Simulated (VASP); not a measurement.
# Ti2InC under strain

How does the pressure of Ti2InC answer to a change of volume? The bands are shown for each cell. All runs use r2SCAN. Left out of this account: 1 further run (fields: a reference on another mesh). The start is a computed cell from the Materials Project.

Calculated with VASP 6.6.1; r2SCAN; plane waves and PAW (Ti_sv, In_d, C).

This is a report of a sequence of runs, with most program output left out.

## Step 1: Set-up

It takes space group P6_3/mmc (No. 194, hexagonal). The conventional cell has a = 3.136 Å, b = 3.136 Å, c = 14.131 Å, α = 90.00°, β = 90.00°, γ = 120.00°. Ti has 3 C at 2.13 Å and 3 Ti at 2.87 Å and 3 In at 3.02 Å nearest. In has 6 Ti at 3.02 Å and 6 In at 3.14 Å nearest. Nearest to C lie 6 Ti at 2.13 Å. Farther neighbours are not listed.

## Step 2: Bands, cell as listed

Levels along the symmetry lines show where the bands peak and cross; KPOINTS_OPT computes them in the converged potential. r2SCAN adds the kinetic-energy density, costs more than a GGA and is run with LASPH.

Input file INCAR:

```
SYSTEM = Ti2InC
PREC = Accurate
ENCUT = 520
EDIFF = 1E-06
NELM = 100
ISMEAR = -1
SIGMA = 0.05
LREAL = .FALSE.
ALGO = Normal
METAGGA = R2SCAN
LASPH = .TRUE.
NBANDS = 62
LORBIT = 11
LWAVE = .FALSE.
LCHARG = .FALSE.
KPAR = 8
```

Input file POSCAR:

```
Ti2InC
1.0
    3.1355898063      0.0000000000      0.0000000000
   -1.5677949031      2.7155004281      0.0000000000
    0.0000000000      0.0000000000     14.1305132300
Ti In C
4 2 2
Direct
    0.6666666700      0.3333333300      0.5787604700
    0.6666666700      0.3333333300      0.9212395300
    0.3333333300      0.6666666700      0.0787604700
    0.3333333300      0.6666666700      0.4212395300
    0.6666666700      0.3333333300      0.2500000000
    0.3333333300      0.6666666700      0.7500000000
    0.0000000000      0.0000000000      0.5000000000
    0.0000000000      0.0000000000      0.0000000000
```

Input file KPOINTS:

```
Automatic mesh
0
Gamma
11 11 3
0 0 0
```

Input file KPOINTS_OPT:

```
Line mode
12
Line-mode
Reciprocal
  0.00000000   0.00000000   0.00000000 GAMMA
  0.50000000   0.00000000   0.00000000 M

  0.50000000   0.00000000   0.00000000 M
  0.33333333   0.33333333   0.00000000 K

  0.33333333   0.33333333   0.00000000 K
  0.00000000   0.00000000   0.00000000 GAMMA

  0.00000000   0.00000000   0.00000000 GAMMA
  0.00000000   0.00000000   0.50000000 A

  0.00000000   0.00000000   0.50000000 A
  0.50000000   0.00000000   0.50000000 L

  0.50000000   0.00000000   0.50000000 L
  0.33333333   0.33333333   0.50000000 H

  0.33333333   0.33333333   0.50000000 H
  0.00000000   0.00000000   0.50000000 A

  0.50000000   0.00000000   0.50000000 L
  0.50000000   0.00000000   0.00000000 M

  0.33333333   0.33333333   0.00000000 K
  0.33333333   0.33333333   0.50000000 H
```

Potentials, in the order of the species: Ti_sv, In_d and C (PBE family, release 64).

Command:

```bash
> mpirun -np 8 vasp_std
```

It took 2.5 min on 8 MPI ranks of Intel Xeon 6975P-C (Granite Rapids), shared host; peak memory 4.1 GiB.

Spin-orbit coupling is off here; with elements this heavy it splits and shifts levels by tenths of an eV or more. The PAW data sets were made with PBE, which is usual practice but a small mismatch for other functionals.

This step gave:

| Property | Result |
| --- | --- |
| SCF cycles | 17 |
| electrons | 82 |
| bands | 62 |
| irreducible k-points | 32 |
| symmetry operations | 24 |
| free energy (TOTEN) | -123.2137 eV |
| energy at zero smearing | -123.2032 eV |
| Fermi energy | 8.997 eV |
| pressure | 0.05295 GPa |
| metallic | yes |

The electronic bands at the labelled points (eV, zero at the Fermi level; # counts the bands kept):

```tsv
point	#11	#12	#13	#14	#15	#16	#17	#18
Γ	0.70	0.74	0.74	0.74	0.74	0.83	1.64	1.64
0.45 of the way	-0.36	-0.33	0.43	0.69	1.01	1.16	1.23	1.46
M	-1.41	-1.32	-1.03	-1.02	1.85	2.07	2.11	2.35
0.55 of the way	-1.19	-0.98	-0.86	-0.50	0.82	1.46	1.77	1.77
K	-1.14	-1.04	-1.01	-1.01	-0.11	1.23	1.44	1.44
0.55 of the way	-0.50	-0.37	0.28	0.55	0.64	1.14	1.27	1.89
Γ	0.70	0.74	0.74	0.74	0.74	0.83	1.64	1.64
0.55 of the way	0.73	0.74	0.74	0.74	0.74	0.81	1.65	1.65
A	0.74	0.74	0.74	0.74	0.78	0.78	1.67	1.67
0.55 of the way	-0.64	-0.64	0.29	0.29	1.35	1.35	1.36	1.36
L	-1.36	-1.36	-1.02	-1.02	1.99	1.99	2.19	2.19
0.45 of the way	-1.16	-1.16	-0.72	-0.72	1.31	1.31	1.82	1.82
H	-1.23	-1.23	-0.91	-0.91	0.53	0.53	1.30	1.30
0.45 of the way	-0.59	-0.59	0.20	0.20	0.77	0.77	1.76	1.76
A	0.74	0.74	0.74	0.74	0.78	0.78	1.67	1.67
jump to L	-1.36	-1.36	-1.02	-1.02	1.99	1.99	2.19	2.19
0.55 of the way	-1.39	-1.33	-1.03	-1.02	1.89	2.08	2.10	2.31
M	-1.41	-1.32	-1.03	-1.02	1.85	2.07	2.11	2.35
jump to K	-1.14	-1.04	-1.01	-1.01	-0.11	1.23	1.44	1.44
0.45 of the way	-1.19	-1.18	-0.96	-0.96	0.07	1.01	1.37	1.37
H	-1.23	-1.23	-0.91	-0.91	0.53	0.53	1.30	1.30
```

Of the projections kept (Ti, In, C), the largest for each band there; the rest of the weight can lie on other orbitals:

```tsv
point	#11	#12	#13	#14	#15	#16	#17	#18
Γ	Ti 0.97	Ti 1.00	Ti 1.00	Ti 1.00	Ti 1.00	Ti 0.99	Ti 0.99	Ti 0.99
M	Ti 0.96	Ti 0.99	Ti 0.68	Ti 0.73	Ti 0.90	Ti 0.95	Ti 0.92	Ti 0.99
K	In 0.69	In 0.46	Ti 0.78	Ti 0.78	Ti 0.96	Ti 0.93	Ti 0.79	Ti 0.79
Γ	Ti 0.97	Ti 1.00	Ti 1.00	Ti 1.00	Ti 1.00	Ti 0.99	Ti 0.99	Ti 0.99
A	Ti 1.00	Ti 1.00	Ti 1.00	Ti 1.00	Ti 0.99	Ti 0.99	Ti 0.99	Ti 0.99
L	Ti 0.97	Ti 0.97	Ti 0.71	Ti 0.71	Ti 0.90	Ti 0.90	Ti 0.96	Ti 0.96
```

There is no gap at this level.

## Step 3: Bands, volume times 1.04

The cell is expanded evenly, with fractional positions held.

INCAR is that of step 2.

Edit POSCAR of step 2 so:

```diff
@@ -2,5 +2,5 @@
 1.0
-    3.1355898063      0.0000000000      0.0000000000
-   -1.5677949031      2.7155004281      0.0000000000
-    0.0000000000      0.0000000000     14.1305132300
+    3.1768522988      0.0000000000      0.0000000000
+   -1.5884261493      2.7512347948      0.0000000000
+    0.0000000000      0.0000000000     14.3164623598
 Ti In C
```

KPOINTS is that of step 2.

KPOINTS_OPT is that of step 2.

Command:

```bash
> mpirun -np 8 vasp_std
```

Run time: 2.5 min. Hardware: 8 MPI ranks; peak memory 4.2 GiB.

Numbers from this step:

* SCF cycles: 16
* free energy (TOTEN): -123.1298 eV
* energy at zero smearing: -123.1189 eV
* Fermi energy: 8.556 eV
* pressure: -5.654 GPa

The electronic bands at the labelled points (eV, zero at the Fermi level; # counts the bands kept):

```tsv
point	#11	#12	#13	#14	#15	#16	#17	#18
Γ	0.66	0.71	0.71	0.71	0.71	0.79	1.54	1.54
0.45 of the way	-0.34	-0.31	0.41	0.65	0.96	1.10	1.17	1.38
M	-1.35	-1.25	-1.00	-0.98	1.75	1.96	1.99	2.22
0.55 of the way	-1.16	-0.95	-0.81	-0.47	0.78	1.39	1.67	1.67
K	-1.12	-0.99	-0.98	-0.98	-0.10	1.17	1.35	1.35
0.45 of the way	-0.72	-0.29	0.06	0.35	0.35	1.10	1.36	1.96
Γ	0.66	0.71	0.71	0.71	0.71	0.79	1.54	1.54
0.55 of the way	0.69	0.71	0.71	0.71	0.71	0.77	1.55	1.55
A	0.71	0.71	0.71	0.71	0.74	0.74	1.57	1.57
0.55 of the way	-0.61	-0.61	0.27	0.27	1.28	1.28	1.29	1.29
L	-1.30	-1.30	-0.99	-0.99	1.88	1.88	2.07	2.07
0.45 of the way	-1.13	-1.13	-0.69	-0.69	1.25	1.25	1.72	1.72
H	-1.19	-1.19	-0.90	-0.90	0.51	0.51	1.21	1.21
0.55 of the way	-0.42	-0.42	0.40	0.40	0.79	0.79	1.53	1.53
A	0.71	0.71	0.71	0.71	0.74	0.74	1.57	1.57
jump to L	-1.30	-1.30	-0.99	-0.99	1.88	1.88	2.07	2.07
0.45 of the way	-1.33	-1.27	-1.00	-0.98	1.79	1.95	2.00	2.16
M	-1.35	-1.25	-1.00	-0.98	1.75	1.96	1.99	2.22
jump to K	-1.12	-0.99	-0.98	-0.98	-0.10	1.17	1.35	1.35
0.45 of the way	-1.16	-1.12	-0.94	-0.94	0.07	0.97	1.28	1.28
H	-1.19	-1.19	-0.90	-0.90	0.51	0.51	1.21	1.21
```

Of the projections kept (Ti, In, C), the largest for each band there; the rest of the weight can lie on other orbitals:

```tsv
point	#11	#12	#13	#14	#15	#16	#17	#18
Γ	Ti 0.98	Ti 1.00	Ti 1.00	Ti 1.00	Ti 1.00	Ti 0.99	Ti 0.99	Ti 0.99
M	Ti 0.94	Ti 0.99	Ti 0.69	Ti 0.76	Ti 0.90	Ti 0.96	Ti 0.92	Ti 0.99
K	In 0.68	In 0.45	Ti 0.79	Ti 0.79	Ti 0.97	Ti 0.93	Ti 0.80	Ti 0.80
Γ	Ti 0.98	Ti 1.00	Ti 1.00	Ti 1.00	Ti 1.00	Ti 0.99	Ti 0.99	Ti 0.99
A	Ti 1.00	Ti 1.00	Ti 1.00	Ti 1.00	Ti 0.99	Ti 0.99	Ti 0.99	Ti 0.99
L	Ti 0.96	Ti 0.96	Ti 0.74	Ti 0.74	Ti 0.91	Ti 0.91	Ti 0.97	Ti 0.97
```

Force by atom:

```tsv
atom	x (eV/Å)	y (eV/Å)	z (eV/Å)	size
Ti1	0.000	0.000	-0.349	0.349
Ti2	0.000	0.000	0.349	0.349
Ti3	0.000	0.000	-0.349	0.349
Ti4	0.000	0.000	0.349	0.349
In5	0.000	0.000	0.000	0.000
In6	0.000	0.000	0.000	0.000
C7	0.000	0.000	0.000	0.000
C8	0.000	0.000	0.000	0.000
```

 The pressure is -5.65 GPa.

For the pressure, step 2 gave 0.0530 GPa; this run, with cell volume +4.0 %, gives -5.65 GPa.

## Step 4: Bands, volume times 1.08

INCAR is that of step 3.

Edit POSCAR of step 3 so:

```diff
@@ -2,5 +2,5 @@
 1.0
-    3.1768522988      0.0000000000      0.0000000000
-   -1.5884261493      2.7512347948      0.0000000000
-    0.0000000000      0.0000000000     14.3164623598
+    3.2170698885      0.0000000000      0.0000000000
+   -1.6085349442      2.7860642491      0.0000000000
+    0.0000000000      0.0000000000     14.4977026425
 Ti In C
```

KPOINTS is that of step 3.

KPOINTS_OPT is that of step 3.

Command:

```bash
> mpirun -np 8 vasp_std
```

Run time: 2.5 min. Hardware: 8 MPI ranks; peak memory 4.3 GiB.

Numbers from this step:

| Quantity | Value |
| --- | --- |
| free energy (TOTEN) | -122.8909 eV |
| energy at zero smearing | -122.8796 eV |
| Fermi energy | 8.145 eV |
| pressure | -10.30 GPa |

Electronic bands along the path, in eV, zero at the Fermi level; # counts the bands kept:

```tsv
point	#11	#12	#13	#14	#15	#16	#17	#18
Γ	0.62	0.68	0.68	0.68	0.68	0.76	1.46	1.46
0.45 of the way	-0.32	-0.29	0.39	0.62	0.91	1.04	1.11	1.31
M	-1.30	-1.19	-0.97	-0.95	1.65	1.86	1.88	2.10
0.55 of the way	-1.12	-0.92	-0.77	-0.44	0.75	1.32	1.57	1.59
K	-1.10	-0.95	-0.95	-0.93	-0.09	1.11	1.26	1.26
0.45 of the way	-0.69	-0.28	0.06	0.33	0.34	1.04	1.29	1.85
Γ	0.62	0.68	0.68	0.68	0.68	0.76	1.46	1.46
0.55 of the way	0.65	0.68	0.68	0.68	0.68	0.74	1.47	1.47
A	0.68	0.68	0.68	0.68	0.70	0.70	1.49	1.49
0.45 of the way	-0.30	-0.30	0.47	0.47	1.07	1.07	1.14	1.14
L	-1.25	-1.25	-0.95	-0.95	1.77	1.77	1.96	1.96
0.55 of the way	-1.06	-1.06	-0.56	-0.56	0.99	0.99	1.51	1.51
H	-1.16	-1.16	-0.87	-0.87	0.49	0.49	1.13	1.13
0.55 of the way	-0.40	-0.40	0.38	0.38	0.75	0.75	1.45	1.45
A	0.68	0.68	0.68	0.68	0.70	0.70	1.49	1.49
jump to L	-1.25	-1.25	-0.95	-0.95	1.77	1.77	1.96	1.96
0.45 of the way	-1.28	-1.21	-0.97	-0.95	1.70	1.85	1.89	2.05
M	-1.30	-1.19	-0.97	-0.95	1.65	1.86	1.88	2.10
jump to K	-1.10	-0.95	-0.95	-0.93	-0.09	1.11	1.26	1.26
0.55 of the way	-1.14	-1.11	-0.90	-0.90	0.14	0.86	1.18	1.18
H	-1.16	-1.16	-0.87	-0.87	0.49	0.49	1.13	1.13
```

Of the projections kept (Ti, In, C), the largest for each band there; the rest of the weight can lie on other orbitals:

```tsv
point	#11	#12	#13	#14	#15	#16	#17	#18
Γ	Ti 0.98	Ti 1.00	Ti 1.00	Ti 1.00	Ti 1.00	Ti 0.99	Ti 0.99	Ti 0.99
M	Ti 0.93	Ti 0.99	Ti 0.70	Ti 0.78	Ti 0.91	Ti 0.96	Ti 0.93	Ti 0.99
K	In 0.67	Ti 0.79	Ti 0.79	Ti 0.46	Ti 0.97	Ti 0.94	Ti 0.81	Ti 0.81
Γ	Ti 0.98	Ti 1.00	Ti 1.00	Ti 1.00	Ti 1.00	Ti 0.99	Ti 0.99	Ti 0.99
A	Ti 1.00	Ti 1.00	Ti 1.00	Ti 1.00	Ti 0.99	Ti 0.99	Ti 0.99	Ti 0.99
L	Ti 0.95	Ti 0.95	Ti 0.76	Ti 0.76	Ti 0.92	Ti 0.92	Ti 0.97	Ti 0.97
```

Force by atom:

```tsv
atom	x (eV/Å)	y (eV/Å)	z (eV/Å)	size
Ti1	0.000	0.000	-0.656	0.656
Ti2	0.000	0.000	0.656	0.656
Ti3	0.000	0.000	-0.656	0.656
Ti4	0.000	0.000	0.656	0.656
In5	0.000	0.000	0.000	0.000
In6	0.000	0.000	0.000	0.000
C7	0.000	0.000	0.000	0.000
C8	0.000	0.000	0.000	0.000
```

 The pressure is -10.30 GPa.

Between step 2 and this run (cell volume +8.0 %) the value for the pressure moves from 0.0530 GPa to -10.3 GPa.

## Step 5: Bands, sheared, principal strains -2.9, +1.0, +1.9 %

The cell is sheared at fixed volume, which lowers its symmetry.

INCAR is that of step 4.

Edit POSCAR of step 4 so:

```diff
@@ -2,5 +2,5 @@
 1.0
-    3.2170698885      0.0000000000      0.0000000000
-   -1.6085349442      2.7860642491      0.0000000000
-    0.0000000000      0.0000000000     14.4977026425
+    3.1892340000     -0.0143010000      0.0167940000
+   -1.6070020000      2.6608960000      0.0287210000
+    0.0756810000      0.1931500000     14.2195370000
 Ti In C
```

KPOINTS is that of step 4.

Input file KPOINTS_OPT:

```
Line mode
12
Line-mode
Reciprocal
 -0.50000000   0.50000000   0.00000000 X
  0.00000000   0.00000000   0.00000000 GAMMA

  0.00000000   0.00000000   0.00000000 GAMMA
  0.00000000   0.00000000   0.50000000 Y

 -0.50000000   0.50000000   0.50000000 L
  0.00000000   0.00000000   0.00000000 GAMMA

  0.00000000   0.00000000   0.00000000 GAMMA
  0.50000000   0.00000000   0.00000000 Z

  0.00000000   0.50000000   0.00000000 N
  0.00000000   0.00000000   0.00000000 GAMMA

  0.00000000   0.00000000   0.00000000 GAMMA
  0.50000000   0.00000000   0.50000000 M

  0.00000000   0.50000000   0.50000000 R
  0.00000000   0.00000000   0.00000000 GAMMA
```

Command:

```bash
> mpirun -np 8 vasp_std
```

Run time: 6.7 min. Hardware: 8 MPI ranks; peak memory 13 GiB.

The path and its labels are those of the sheared lattice, so a letter need not mean the same point as in the unstrained cell.

This step gave:

| Item | Value |
| --- | --- |
| SCF cycles | 17 |
| irreducible k-points | 182 |
| symmetry operations | 2 |
| free energy (TOTEN) | -123.0923 eV |
| energy at zero smearing | -123.0825 eV |
| Fermi energy | 9.014 eV |
| pressure | 0.3265 GPa |

The electronic bands at the labelled points (eV, zero at the Fermi level; # counts the bands kept):

```tsv
point	#9	#10	#11	#12	#13	#14	#15	#16
X	-2.67	-2.55	-1.44	-1.34	-1.11	-1.10	1.78	2.03
0.55 of the way	-2.01	-1.61	-0.41	-0.38	0.37	0.62	0.96	1.24
Γ	-2.60	-2.08	0.56	0.59	0.62	0.73	0.94	0.96
0.45 of the way	-2.60	-2.18	0.56	0.59	0.63	0.72	0.94	0.96
Y	-2.51	-2.51	0.56	0.59	0.68	0.68	0.94	0.95
jump to L	-2.67	-2.59	-1.39	-1.39	-1.11	-1.11	1.90	1.93
0.45 of the way	-1.81	-1.53	-0.69	-0.66	0.16	0.28	1.18	1.33
Γ	-2.60	-2.08	0.56	0.59	0.62	0.73	0.94	0.96
0.45 of the way	-2.00	-1.59	-0.39	-0.35	0.39	0.66	0.96	1.20
Z	-2.71	-2.57	-1.43	-1.33	-1.06	-1.06	1.79	2.03
jump to N	-2.94	-2.50	-1.40	-1.31	-0.90	-0.90	1.86	1.96
0.45 of the way	-1.87	-1.36	-0.64	-0.58	0.25	0.54	1.13	1.24
Γ	-2.60	-2.08	0.56	0.59	0.62	0.73	0.94	0.96
0.45 of the way	-1.95	-1.63	-0.39	-0.35	0.43	0.58	1.06	1.20
M	-2.80	-2.63	-1.40	-1.36	-1.06	-1.05	1.89	1.95
jump to R	-2.76	-2.75	-1.39	-1.32	-0.91	-0.90	1.98	2.05
0.45 of the way	-1.79	-1.43	-0.64	-0.58	0.29	0.46	1.23	1.26
Γ	-2.60	-2.08	0.56	0.59	0.62	0.73	0.94	0.96
```

Of the projections kept (Ti, In, C), the largest for each band there; the rest of the weight can lie on other orbitals:

```tsv
point	#9	#10	#11	#12	#13	#14	#15	#16
X	Ti 0.60	Ti 0.53	Ti 0.94	Ti 0.99	Ti 0.68	Ti 0.75	Ti 0.89	Ti 0.91
Γ	Ti 0.62	Ti 0.53	Ti 1.00	Ti 1.00	Ti 0.98	Ti 0.99	Ti 1.00	Ti 1.00
Y	Ti 0.44	Ti 0.46	Ti 1.00	Ti 1.00	Ti 0.99	Ti 0.99	Ti 1.00	Ti 1.00
L	Ti 0.60	Ti 0.58	Ti 0.96	Ti 0.95	Ti 0.72	Ti 0.73	Ti 0.90	Ti 0.90
Γ	Ti 0.62	Ti 0.53	Ti 1.00	Ti 1.00	Ti 0.98	Ti 0.99	Ti 1.00	Ti 1.00
Z	Ti 0.53	Ti 0.49	Ti 0.96	Ti 0.98	Ti 0.73	Ti 0.68	Ti 0.89	Ti 0.91
```

Force by atom:

```tsv
atom	x (eV/Å)	y (eV/Å)	z (eV/Å)	size
Ti1	-0.096	-0.300	-0.017	0.316
Ti2	0.089	0.253	0.039	0.271
Ti3	-0.089	-0.253	-0.039	0.271
Ti4	0.096	0.300	0.017	0.316
In5	-0.017	0.061	-0.013	0.065
In6	0.017	-0.061	0.013	0.065
C7	0.000	0.000	0.000	0.000
C8	0.000	0.000	0.000	0.000
```

 The pressure is 0.33 GPa, and the symmetry operations fall from 24 to 2.

## Step 6: Bands, volume times 0.96

The cell is compressed evenly, with fractional positions held.

INCAR is that of step 5.

Edit POSCAR of step 5 so:

```diff
@@ -2,5 +2,5 @@
 1.0
-    3.1892340000     -0.0143010000      0.0167940000
-   -1.6070020000      2.6608960000      0.0287210000
-    0.0756810000      0.1931500000     14.2195370000
+    3.0932117762      0.0000000000      0.0000000000
+   -1.5466058880      2.6787999775      0.0000000000
+    0.0000000000      0.0000000000     13.9395369377
 Ti In C
```

KPOINTS is that of step 5.

Input file KPOINTS_OPT:

```
Line mode
12
Line-mode
Reciprocal
  0.00000000   0.00000000   0.00000000 GAMMA
  0.50000000   0.00000000   0.00000000 M

  0.50000000   0.00000000   0.00000000 M
  0.33333333   0.33333333   0.00000000 K

  0.33333333   0.33333333   0.00000000 K
  0.00000000   0.00000000   0.00000000 GAMMA

  0.00000000   0.00000000   0.00000000 GAMMA
  0.00000000   0.00000000   0.50000000 A

  0.00000000   0.00000000   0.50000000 A
  0.50000000   0.00000000   0.50000000 L

  0.50000000   0.00000000   0.50000000 L
  0.33333333   0.33333333   0.50000000 H

  0.33333333   0.33333333   0.50000000 H
  0.00000000   0.00000000   0.50000000 A

  0.50000000   0.00000000   0.50000000 L
  0.50000000   0.00000000   0.00000000 M

  0.33333333   0.33333333   0.00000000 K
  0.33333333   0.33333333   0.50000000 H
```

Command:

```bash
> mpirun -np 8 vasp_std
```

Run time: 3.3 min. Hardware: 8 MPI ranks; peak memory 4 GiB.

This step gave:

- SCF cycles: 15
- irreducible k-points: 32
- symmetry operations: 24
- free energy (TOTEN): -123.1068 eV
- energy at zero smearing: -123.0969 eV
- Fermi energy: 9.471 eV
- pressure: 7.073 GPa

Electronic bands along the path, in eV, zero at the Fermi level; # counts the bands kept:

```tsv
point	#11	#12	#13	#14	#15	#16	#17	#18
Γ	0.75	0.78	0.78	0.78	0.78	0.88	1.74	1.74
0.45 of the way	-0.38	-0.36	0.45	0.74	1.06	1.22	1.30	1.55
M	-1.47	-1.39	-1.06	-1.05	1.97	2.19	2.24	2.50
0.45 of the way	-1.26	-1.02	-1.01	-0.66	1.18	1.69	1.89	2.06
K	-1.16	-1.10	-1.04	-1.04	-0.12	1.29	1.55	1.55
0.55 of the way	-0.53	-0.39	0.29	0.57	0.68	1.20	1.34	2.00
Γ	0.75	0.78	0.78	0.78	0.78	0.88	1.74	1.74
0.45 of the way	0.77	0.78	0.78	0.78	0.78	0.86	1.74	1.74
A	0.78	0.78	0.78	0.78	0.82	0.82	1.77	1.77
0.55 of the way	-0.68	-0.68	0.31	0.31	1.43	1.43	1.43	1.43
L	-1.43	-1.43	-1.05	-1.05	2.11	2.11	2.32	2.32
0.55 of the way	-1.16	-1.16	-0.65	-0.65	1.15	1.15	1.80	1.80
H	-1.26	-1.26	-0.93	-0.93	0.55	0.55	1.39	1.39
0.45 of the way	-0.63	-0.63	0.20	0.20	0.81	0.81	1.85	1.85
A	0.78	0.78	0.78	0.78	0.82	0.82	1.77	1.77
jump to L	-1.43	-1.43	-1.05	-1.05	2.11	2.11	2.32	2.32
0.55 of the way	-1.46	-1.40	-1.06	-1.05	2.00	2.21	2.22	2.45
M	-1.47	-1.39	-1.06	-1.05	1.97	2.19	2.24	2.50
jump to K	-1.16	-1.10	-1.04	-1.04	-0.12	1.29	1.55	1.55
0.45 of the way	-1.21	-1.21	-0.98	-0.98	0.06	1.06	1.47	1.47
H	-1.26	-1.26	-0.93	-0.93	0.55	0.55	1.39	1.39
```

Of the projections kept (Ti, In, C), the largest for each band there; the rest of the weight can lie on other orbitals:

```tsv
point	#11	#12	#13	#14	#15	#16	#17	#18
Γ	Ti 0.97	Ti 1.00	Ti 1.00	Ti 1.00	Ti 1.00	Ti 0.99	Ti 0.99	Ti 0.99
M	Ti 0.97	Ti 0.99	Ti 0.67	Ti 0.70	Ti 0.89	Ti 0.95	Ti 0.91	Ti 0.99
K	In 0.69	In 0.46	Ti 0.78	Ti 0.78	Ti 0.96	Ti 0.92	Ti 0.78	Ti 0.78
Γ	Ti 0.97	Ti 1.00	Ti 1.00	Ti 1.00	Ti 1.00	Ti 0.99	Ti 0.99	Ti 0.99
A	Ti 1.00	Ti 1.00	Ti 1.00	Ti 1.00	Ti 0.99	Ti 0.99	Ti 0.99	Ti 0.99
L	Ti 0.97	Ti 0.97	Ti 0.69	Ti 0.69	Ti 0.90	Ti 0.90	Ti 0.96	Ti 0.96
```

Force by atom:

```tsv
atom	x (eV/Å)	y (eV/Å)	z (eV/Å)	size
Ti1	0.000	0.000	0.405	0.405
Ti2	0.000	0.000	-0.405	0.405
Ti3	0.000	0.000	0.405	0.405
Ti4	0.000	0.000	-0.405	0.405
In5	0.000	0.000	0.000	0.000
In6	0.000	0.000	0.000	0.000
C7	0.000	0.000	0.000	0.000
C8	0.000	0.000	0.000	0.000
```

 The pressure is 7.07 GPa.

Between step 2 and this run (cell volume -4.0 %) the value for the pressure moves from 0.0530 GPa to 7.07 GPa.

[end of part 1 of 2]

[Lines on the potential files, build, host, timing and source positions are cut from VASP's logs without a mark.]

[Logs are printed without paths, hosts, clocks, repeated set-up lines and the standing remarks that a program may print on its own settings, such as how far it seeks lower states.]

[Hosts, paths, dates, database ids (printed as entryN), source tags and the programs' standing remarks are cut or masked in the printed files.]

[A measured line is paired with the nearest computed mode of its activity, which favours agreement.]

[In band tables of VASP the shares of atoms and orbitals are scaled to a sum of 1 inside the atoms' spheres.]
